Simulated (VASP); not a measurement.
# Co3W (Pm-3m) in VASP: single point with PBEsol

Aim: the single point of Co3W with PBEsol.

All numbers are computed with VASP 6.6.1; they aren't measurements. Logs are shortened: lines on timing, memory, paths and dates and some standing lists are left out, and cuts for length are marked.

**1. The cell of the first run**

Symmetry: Pm-3m, No. 221, cubic system. Conventional cell: a = 3.567 Å, b = 3.567 Å, c = 3.567 Å, α = 90.00°, β = 90.00°, γ = 90.00°. Co (site symmetry 4/mmm) has 8 Co at 2.52 Å and 4 W at 2.52 Å within 3.3 Å. Within 3.3 Å of W (site symmetry m-3m) lie 12 Co at 2.52 Å.

**2. Single point, PBEsol, collinear spin, ferromagnetic start**

INCAR reads:

```
SYSTEM = Co3W
ALGO = Normal ; EDIFF = 1E-6
ENCUT = 520 ; GGA = PS
ISIF = 2 ; ISMEAR = 0
ISPIN = 2 ; LASPH = .TRUE.
LCHARG = .FALSE. ; LMAXMIX = 4
LORBIT = 11 ; LREAL = .FALSE.
LWAVE = .FALSE. ; MAGMOM = 3 3 3 0
NBANDS = 32 ; NELM = 150
PREC = Accurate ; SIGMA = 0.1
```

KPOINTS reads:

```
k-points
0
G
  12 12 12
  0 0 0
```

POSCAR reads:

```
Co3W
1.0
    3.5668730067      0.0000000000      0.0000000000
    0.0000000000      3.5668730067      0.0000000000
    0.0000000000      0.0000000000      3.5668730067
Co W
3 1
Direct
    0.5000000000      0.5000000000      0.0000000000
    0.5000000000      0.0000000000      0.5000000000
    0.0000000000      0.5000000000      0.5000000000
    0.0000000000      0.0000000000      0.0000000000
```

Potentials or basis: VASP PAW PBE potentials, release 64 (Co, W_sv).

Run with:

```sh
cat potpaw_PBE.64/Co/POTCAR potpaw_PBE.64/W_sv/POTCAR > POTCAR
mpirun -np 1 vasp_std > vasp.out
```

OUTCAR:

```text
SYSTEM = Co3W
   EDIFF = 1E-6
   ENCUT = 520
   GGA = PS
   ISIF = 2
   ISMEAR = 0
   ISPIN = 2
   LASPH = .TRUE.
   LORBIT = 11
   LREAL = .FALSE.
   NELM = 150
   PREC = Accurate

 ion  position               nearest neighbor table
   1  0.500  0.500  0.000-   2 2.52   3 2.52   4 2.52   2 2.52   3 2.52   2 2.52   4 2.52   2 2.52
                             3 2.52   4 2.52   3 2.52   4 2.52
   2  0.500  0.000  0.500-   1 2.52   3 2.52   4 2.52   1 2.52   4 2.52   1 2.52   3 2.52   1 2.52
                             3 2.52   4 2.52   4 2.52   3 2.52
   3  0.000  0.500  0.500-   1 2.52   2 2.52   4 2.52   1 2.52   4 2.52   2 2.52   4 2.52   4 2.52
                             1 2.52   2 2.52   1 2.52   2 2.52
   4  0.000  0.000  0.000-   1 2.52   2 2.52   3 2.52   2 2.52   3 2.52   1 2.52   3 2.52   3 2.52
                             1 2.52   2 2.52   2 2.52   1 2.52

  LATTYP: Found a simple cubic cell.
 ALAT       =     3.5668730067

  Lattice vectors:

 A1 = (   3.5668730067,   0.0000000000,   0.0000000000)
 A2 = (   0.0000000000,   3.5668730067,   0.0000000000)
 A3 = (   0.0000000000,   0.0000000000,   3.5668730067)

Analysis of symmetry for initial positions (statically):
=====================================================================
 Subroutine PRICEL returns:
 Original cell was already a primitive cell.

 Routine SETGRP: Setting up the symmetry group for a
 simple cubic supercell.

 Subroutine GETGRP returns: Found 48 space group operations
 (whereof 48 operations were pure point group operations)
 out of a pool of 48 trial point group operations.

The static configuration has the point symmetry O_h .

Analysis of symmetry for dynamics (positions and initial velocities):
=====================================================================
 Subroutine PRICEL returns:
 Original cell was already a primitive cell.

 Routine SETGRP: Setting up the symmetry group for a
 simple cubic supercell.

 Subroutine GETGRP returns: Found 48 space group operations
 (whereof 48 operations were pure point group operations)
 out of a pool of 48 trial point group operations.

The dynamic configuration has the point symmetry O_h .

Analysis of structural, dynamic, and magnetic symmetry:
=====================================================================
 Subroutine PRICEL returns:
 Original cell was already a primitive cell.

 Routine SETGRP: Setting up the symmetry group for a
 simple cubic supercell.

 Subroutine GETGRP returns: Found 48 space group operations
 (whereof 48 operations were pure point group operations)
 out of a pool of 48 trial point group operations.

The overall configuration has the point symmetry O_h .

 Subroutine INISYM returns: Found 48 space group operations
 (whereof 48 operations are pure point group operations),
 and found     1 'primitive' translations

----------------------------------------------------------------------------------------

                                     Primitive cell

  volume of cell :      45.3798

  direct lattice vectors                    reciprocal lattice vectors
     3.566873007  0.000000000  0.000000000     0.280357612  0.000000000  0.000000000
     0.000000000  3.566873007  0.000000000     0.000000000  0.280357612  0.000000000
     0.000000000  0.000000000  3.566873007     0.000000000  0.000000000  0.280357612

  length of vectors
     3.566873007  3.566873007  3.566873007     0.280357612  0.280357612  0.280357612

  position of ions in fractional coordinates (direct lattice)
     0.500000000  0.500000000  0.000000000
     0.500000000  0.000000000  0.500000000
     0.000000000  0.500000000  0.500000000
     0.000000000  0.000000000  0.000000000

  ion indices of the primitive-cell ions
   primitive index   ion index
                 1           1
                 2           2
                 3           3
                 4           4

----------------------------------------------------------------------------------------

 KPOINTS: k-points

Automatic generation of k-mesh.
 Grid dimensions read from file:
 generate k-points for:   12   12   12

 Generating k-lattice:

  Cartesian coordinates                     Fractional coordinates (reciprocal lattice)
     0.023363134  0.000000000  0.000000000     0.083333333  0.000000000  0.000000000
     0.000000000  0.023363134  0.000000000     0.000000000  0.083333333  0.000000000
     0.000000000  0.000000000  0.023363134     0.000000000  0.000000000  0.083333333

  Length of vectors
     0.023363134  0.023363134  0.023363134

  Shift w.r.t. Gamma in fractional coordinates (k-lattice)
     0.000000000  0.000000000  0.000000000

 Subroutine IBZKPT returns following result:
 ===========================================

 Found     84 irreducible k-points:

 Following reciprocal coordinates:
            Coordinates               Weight
  0.000000  0.000000  0.000000      1.000000
  0.083333  0.000000  0.000000      6.000000
  0.166667  0.000000  0.000000      6.000000
  0.250000  0.000000  0.000000      6.000000
  0.333333  0.000000  0.000000      6.000000
  0.416667  0.000000  0.000000      6.000000
[... 16 lines left out ...]
  0.333333  0.333333  0.000000     12.000000
  0.416667  0.333333  0.000000     24.000000
 [... further k-points ...]
   k-points           NKPTS =     84   k-points in BZ     NKDIM =     84   number of bands    NBANDS=     32
   number of dos      NEDOS =    301   number of ions     NIONS =      4
   total plane-waves  NPLWV =  21952
   dimension x,y,z NGX =    28 NGY =   28 NGZ =   28
   dimension x,y,z NGXF=    56 NGYF=   56 NGZF=   56
   ions per type =               3   1
   NGX,Y,Z   is equivalent  to a cutoff of  13.05, 13.05, 13.05 a.u.
   NGXF,Y,Z  is equivalent  to a cutoff of  26.10, 26.10, 26.10 a.u.
 SYSTEM =  Co3W
   PREC   = accura    normal or accurate (medium, high low for compatibility)
   ISTART =      0    job   : 0-new  1-cont  2-samecut
   ICHARG =      2    charge: 1-file 2-atom 10-const
   ISPIN  =      2    spin polarized calculation?
   LNONCOLLINEAR =      F non collinear calculations
   LSORBIT =      F    spin-orbit coupling
   LASPH  =      T    aspherical Exc in radial PAW
   ENCUT  =  520.0 eV  38.22 Ry    6.18 a.u.   6.63  6.63  6.63*2*pi/ulx,y,z
   NELM   =    150;   NELMIN=  2; NELMDL= -5     # of ELM steps
   EDIFF  = 0.1E-05   stopping-criterion for ELM
   LREAL  =      F    real-space projection
   EDIFFG = 0.1E-04   stopping-criterion for IOM
   NSW    =      0    number of steps for IOM
   IBRION =     -1    ionic relax: 0-MD 1-quasi-New 2-CG
   NFREE  =      0    steps in history (QN), initial steepest desc. (CG)
   ISIF   =      2    stress and relaxation
   ISYM   =      2    0-nonsym 1-usesym 2-fastsym
   POTIM  = 0.5000    time-step for ionic-motion
   TEBEG  =    0.0;   TEEND  =   0.0 temperature during run
   PSTRESS=    0.0 pullay stress
   NELECT =      41.0000    total number of electrons
   NUPDOWN=      -1.0000    fix difference up-down
   EMIN   =  10.00;   EMAX   =-10.00  energy-range for DOS
   EFERMI =   0.00;   METHOD = LEGACY
   ISMEAR =     0;   SIGMA  =   0.10  broadening in eV -4-tet -1-fermi 0-gaus
   EFERMI_NEDOS =   21; number of points for ismear=-14 and -15
   IALGO  =     38    algorithm
   IMIX   =      4    mixing-type and parameters
     AMIX     =   0.40;   BMIX     =  1.00
     AMIX_MAG =   1.60;   BMIX_MAG =  1.00
  volume/ion in A,a.u.               =      11.34        76.56
  Fermi-wavevector in a.u.,A,eV,Ry     =   1.582639  2.990754 34.079131  2.504746
  Thomas-Fermi vector in A             =   2.682531
   LORBIT       =     11    0 simple, 1 ext, 2 COOP (PROOUT), +10 PAW based schemes
   GGA     = PS    functional components
   LHFCALC =     F    Hartree Fock is set to
   AEXX    =    0.0000 exact exchange contribution
   IVDW    =     0    specifies the selected vdW correction
   LEPSILON=     F    determine dielectric tensor
   LRPA    =     F    only Hartree local field effects (RPA)
 spin polarized calculation
 Gauss-broadening in eV      SIGMA  =   0.10
  energy-cutoff  :      520.00
  volume of cell :       45.38
 maximum number of plane-waves:      1240
 NGX is ok and might be reduce to    28
   NGX = 13   NGY = 13   NGZ = 13

 number of electron      41.0000029 magnetization      -0.1412318

 number of electron      41.0000030 magnetization       0.6114171

 Free energy of the ion-electron system (eV)
  ---------------------------------------------------
  ext. energy  EPLUGINS =         0.00000000
  ---------------------------------------------------
  free energy    TOTEN  =       -37.39447439 eV

  energy without entropy =      -37.38000073  energy(sigma->0) =      -37.38723756

 E-fermi :  11.3960     XC(G=0): -14.0275

 val. band max:       11.3900228104   @ k =   0.3333   0.2500   0.0000
 cond. band min:      11.3987344148   @ k =   0.4167   0.1667   0.0000
 fundamental gap:      0.0087116044
 Fermi energy:        11.3959617569

 spin component 1

 k-point     1 :       0.0000    0.0000    0.0000
  band No.  band energies     occupation
      1     -63.0129      1.00000
      2     -27.1966      1.00000
      3     -27.1966      1.00000
      4     -27.1966      1.00000
      5       1.8639      1.00000
      6       5.3876      1.00000
[... 829 lines left out ...]
     31      23.8571      0.00000
     32      24.0570      0.00000

 [... further k-points ...]

 spin component 2

 k-point     1 :       0.0000    0.0000    0.0000
  band No.  band energies     occupation
      1     -63.0538      1.00000
      2     -27.2511      1.00000
      3     -27.2511      1.00000
      4     -27.2511      1.00000
      5       1.8433      1.00000
      6       5.4317      1.00000
[... 829 lines left out ...]
     31      23.8916      0.00000
     32      24.1043      0.00000

 [... further k-points ...]

------------------------ aborting loop because EDIFF is reached ----------------------------------------

  FORCE on cell =-STRESS in cart. coord.  units (eV):
  Direction    XX          YY          ZZ          XY          YZ          ZX
  --------------------------------------------------------------------------------------
  -------------------------------------------------------------------------------------
  Total       -1.2286339     -1.2286339     -1.2286339      0.0000000      0.0000000     -0.0000000
  in kB      -43.3780618    -43.3780618    -43.3780618      0.0000000      0.0000000     -0.0000000
  external PRESSURE =     -43.3780618 kB  Pullay stress =       0.0000000 kB

 VOLUME and BASIS-vectors are now :
 -----------------------------------------------------------------------------
  energy-cutoff  :      520.00
  volume of cell :       45.38
      direct lattice vectors                 reciprocal lattice vectors
     3.566873007  0.000000000  0.000000000     0.280357612  0.000000000  0.000000000
     0.000000000  3.566873007  0.000000000     0.000000000  0.280357612  0.000000000
     0.000000000  0.000000000  3.566873007     0.000000000  0.000000000  0.280357612

 POSITION                                       TOTAL-FORCE (eV/Angst)
 -----------------------------------------------------------------------------------
      1.78344      1.78344      0.00000         0.000000      0.000000      0.000000
      1.78344      0.00000      1.78344         0.000000      0.000000      0.000000
      0.00000      1.78344      1.78344         0.000000      0.000000      0.000000
      0.00000      0.00000      0.00000         0.000000      0.000000      0.000000
 -----------------------------------------------------------------------------------
    total drift:                                0.000000      0.000000      0.000000

  FREE ENERGIE OF THE ION-ELECTRON SYSTEM (eV)
  ---------------------------------------------------
  free  energy   TOTEN  =       -37.3944743916 eV

  energy  without entropy=      -37.3800007324  energy(sigma->0) =      -37.38723756

 total charge

# of ion       s       p       d       tot
------------------------------------------
    1        0.516   0.604   7.377   8.496
    2        0.516   0.604   7.377   8.496
    3        0.516   0.604   7.377   8.496
    4        2.451   6.339   3.293  12.083
--------------------------------------------------
tot          3.998   8.150  25.423  37.571

 magnetization (x)

# of ion       s       p       d       tot
------------------------------------------
    1       -0.003  -0.010   0.258   0.246
    2       -0.003  -0.010   0.258   0.246
    3       -0.003  -0.010   0.258   0.246
    4       -0.003  -0.010  -0.085  -0.099
--------------------------------------------------
tot         -0.011  -0.039   0.688   0.638
```

It took 4.6 min on 1 thread of AMD EPYC 7R13 (Zen 3), shared host; peak memory 0.27 GiB.

What came out:

```yaml
Free_energy: -37.3945 eV
Pressure: -4.3 GPa
Net_moment: 0.61 μB per cell
Site_moments: Co +0.25; W -0.10 μB
Valence_electrons_inside_the_program's_atomic_spheres: Co 8.50; W 12.08
```

Levels at points of the mesh, in eV from the Fermi level:
Spin up:
```csv
k point,band 17,band 18,band 19,band 20,band 21,band 22,band 23,band 24,band 25,band 26
"(0.00, 0.00, 0.00)",-0.14,0.16,0.16,0.16,1.85,1.85,2.74,2.74,2.74,3.27
"(0.50, 0.00, 0.00)",-1.19,-1.19,-1.13,-0.38,-0.07,-0.07,0.16,0.99,1.23,3.10
"(0.50, 0.50, 0.00)",-1.51,-1.27,-1.27,-1.08,-0.89,0.57,0.57,1.07,1.63,1.63
"(0.50, 0.50, 0.50)",-0.52,-0.08,-0.08,-0.08,0.19,0.19,0.19,1.50,1.50,1.50
```
Spin down:
```csv
k point,band 17,band 18,band 19,band 20,band 21,band 22,band 23,band 24
"(0.00, 0.00, 0.00)",0.14,0.54,0.54,0.54,1.98,1.98,2.73,2.73
"(0.50, 0.00, 0.00)",-0.93,-0.93,-0.90,-0.18,0.08,0.08,0.54,1.14
"(0.50, 0.50, 0.00)",-1.26,-1.10,-1.10,-0.90,-0.53,0.72,0.72,1.00
"(0.50, 0.50, 0.50)",-0.52,0.17,0.17,0.17,0.27,0.27,0.27,1.70
```

Caveat: the PAW data sets were made with another functional, which shifts forces and pressure a little; spin-orbit coupling is left out, which moves the levels of the heavy elements.
